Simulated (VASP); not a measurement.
Input:

```cif
data_Al4
_chemical_formula_sum 'Al4'
_space_group_name_H-M_alt 'Fm-3m'
_space_group_IT_number 225
_space_group_name_Hall '-F 4 2 3'
_cell_length_a 4.05119
_cell_length_b 4.05119
_cell_length_c 4.05119
_cell_angle_alpha 90.000
_cell_angle_beta 90.000
_cell_angle_gamma 90.000
loop_
_atom_site_label
_atom_site_type_symbol
_atom_site_symmetry_multiplicity
_atom_site_Wyckoff_symbol
_atom_site_fract_x
_atom_site_fract_y
_atom_site_fract_z
_atom_site_occupancy
Al1 Al 4 a 0.00000 0.00000 0.00000 1
```
(The calculation used a cell of 1 atom; values per cell refer to that cell.)

These are optB88-vdW, VASP's PBE PAW potentials (set 64) (plane waves; VASP) values and carry that method's errors. Settings: 520 eV cut-off, 15×15×15 Γ-centred mesh, first-order Methfessel-Paxton smearing of 0.10 eV, potentials Al.

Question: Give the energy at these volumes per atom, relative to the lowest: 15.61, 16.11, 16.61, 17.11, 17.60 Å³.

Answer: 15.1, 3.6, 0.0, 2.7, 10.6 meV/atom. A third-order Birch-Murnaghan fit gives B0 = 67.6 GPa and B0′ = 6.4.

Measured: bulk modulus 80.8 GPa at 0 K (computed value off by -16.3 %), as given by H. Levämäki et al., Physical Review B (2014), arXiv:1402.3671 [corrected for temperature and zero-point phonon effects]; a 4.018 Å at 0 K (computed value off by +0.8 %), as given by Daniel Mejia-Rodriguez et al., Physical Review B (2018), arXiv:1807.09216 [static lattice: zero-point anharmonic expansion removed].

The compound is Al in the fcc structure. The cell given is the minimum of the Birch-Murnaghan fit.
